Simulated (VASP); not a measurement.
A run of VASP 6.6.1 is set up as follows.

File INCAR:

```
PREC = Accurate ; ENCUT = 520
EDIFF = 1E-6 ; ISMEAR = 0
SIGMA = 0.02 ; LREAL = False
LASPH = True ; NELM = 100
ALGO = Normal ; ISIF = 2
LWAVE = False ; LCHARG = False
GGA = PS ; NBANDS = 20
```

File KPOINTS:

```
regular mesh
0
Gamma
  9 9 4
```

File POSCAR:

```
SnSeS
1.0
    3.9158751022      0.0000000000      0.0000000000
   -1.9579375511      3.3912473165      0.0000000000
    0.0000000000      0.0000000000      6.2456541448
Sn Se S
1 1 1
Direct
    0.3333333300      0.6666666700      0.0143125734
    0.0000000000      0.0000000000      0.7543477733
    0.6666666700      0.3333333300      0.2313406534
```

Potentials or basis: VASP PAW PBE potentials, release 64 (Sn_d, Se, S).

Command:

```sh
$ cat potpaw_PBE.64/Sn_d/POTCAR potpaw_PBE.64/Se/POTCAR potpaw_PBE.64/S/POTCAR > POTCAR
$ mpirun -np 1 vasp_std > vasp.out
```

Problem. Predict the largest force.

Solution. 0.820 eV/Å.

Problem. What does it give for the pressure?

Solution. -4.4 GPa.

Forces on the atoms (eV/Å):
```
Sn   0.000  0.000 -0.820
Se   0.000  0.000  0.577
S    0.000  0.000  0.243
```

Caveat: the PAW data sets were made with another functional, which shifts forces and pressure a little; this functional lacks dispersion, which binds the layers, so the pressure and a relaxed spacing across them are unreliable.

Time and hardware: the PBEsol single point behind this (3 atoms in its input) took 45 s of wall time on one MPI rank of Intel Xeon Platinum 8488C (Sapphire Rapids). The host was shared, so the time is rough.
